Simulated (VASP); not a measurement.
Wanted: the native input for a VASP 6.6.1 run.

```
Task                   : single point
Functional             : PBEsol
Potentials or basis    : VASP PAW PBE potentials, release 64 (Ti_sv, Cd)
Cutoff                 : 520 eV
k mesh                 : 11 × 11 × 4
Occupations            : fermi-dirac, width 0.08 eV
Spin                   : no spin polarisation
Dipole correction      : no
Further INCAR settings : ALGO = Normal; EDIFF = 1e-07; NBANDS = 32
```

The structure of TiCd lies in POSCAR:

```
TiCd
1.0
    2.9040000000      0.0000000000      0.0000000000
    0.0000000000      2.9040000000      0.0000000000
    0.0000000000      0.0000000000      9.1330800000
Ti Cd
2 2
Direct
    0.0000000000      0.5000000000      0.6080000000
    0.5000000000      0.0000000000      0.3920000000
    0.0000000000      0.5000000000      0.1300000000
    0.5000000000      0.0000000000      0.8700000000
```

This cell differs from its parent crystal: zz strain of +2 %.

The input as run:

INCAR

```
PREC     = Accurate       # precision mode
ENCUT    = 520            # plane-wave cutoff, eV
EDIFF    = 1E-7           # SCF threshold, eV
ISMEAR   = -1             # smearing method
SIGMA    = 0.08           # smearing width, eV
LREAL    = False          # projectors in reciprocal space
LASPH    = True           # aspherical terms in the spheres
NELM     = 60             # most SCF steps
ALGO     = Normal         # electronic algorithm
ISIF     = 2              # what is computed and relaxed
LWAVE    = False          # write WAVECAR
LCHARG   = True           # write CHGCAR
GGA      = PS             # functional
LELF     = True           # ELF
LVHAR    = True         
NBANDS   = 32             # bands
```

KPOINTS

```
Automatic mesh
0
Gamma
  11 11 4
```

Potentials or basis: VASP PAW PBE potentials, release 64 (Ti_sv, Cd).

Command:

```sh
$ cat potpaw_PBE.64/Ti_sv/POTCAR potpaw_PBE.64/Cd/POTCAR > POTCAR
$ mpirun -np 1 vasp_std > vasp.out
```

It gave:

```json
{"Pressure": "-4.6 GPa", "Largest force": "0.273 eV/Å", "Band gap on the k mesh": "zero (bands 24 and 25 overlap by 0.54 eV)"}
```

Caveat: the cell differs from its parent crystal (zz strain of +2 %); the cell stands under tension; the PAW data sets were made with another functional, which shifts forces and pressure a little.

Run time: 5.7 min on 1 thread of Oxide Virtual Turin-like Processor, on a shared host, peak memory 0.24 GiB.
